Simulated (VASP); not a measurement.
## RuRh under changes of volume

One of the cells (13.200 Å³/atom); the others are scaled copies at fixed shape and fractional positions:

```xyz
2
Lattice="2.6796 0.0000 0.0000 -1.3398 2.3206 0.0000 0.0000 0.0000 4.2454" Properties=species:S:1:pos:R:3 pbc="T T T"
Rh    1.3398    0.7735    0.0000
Ru    0.0000    0.0000    2.1227
```

The cell comes from a database or a generator and needn't be the stable form of this composition.

* Program: VASP 6.6.1
* Functional: LDA
* Potentials or basis: VASP PAW LDA potentials, release 64 (Rh_pv, Ru_pv)
* Cutoff: 520 eV
* k mesh: 10 × 10 × 6
* Occupations: fermi-dirac, width 0.05 eV
* Spin: no spin polarisation

| volume (Å³/atom) | energy over the lowest point (meV/atom) | pressure (GPa) |
| --- | --- | --- |
| 12.672 | 24.61 | 15.4 |
| 12.936 | 5.95 | 7.3 |
| 13.200 | 0.00 | 0.0 |
| 13.464 | 5.31 | -6.4 |
| 13.728 | ? | ? |

Q: What does the run at 13.728 Å³/atom give?

A: Energy over the lowest point 20.61 meV/atom; pressure -12.1 GPa.

Worked out: A Birch-Murnaghan fit of order 2 (a polynomial in V^(-2/3)) to the other rows has its minimum at 13.20 Å³/atom with B0 = V·E''(V) = 345 GPa at fixed shape and positions, which overstates the stiffness. It gives 20.99 meV/atom at 13.728 Å³/atom, against the run's 20.61, and -dE/dV = -12.4 GPa, against -12.1.

Energies are extrapolated to zero smearing.

Run times: 5 timed runs behind this (LDA equation of state; inputs of 2 atoms) took 15 to 24 s of wall time each (median 19 s), on one MPI rank of Intel Xeon Platinum 8488C (Sapphire Rapids). Launch command: `mpirun -np 1 vasp_std > vasp.out`. The hosts were shared with other jobs, which can slow a run.
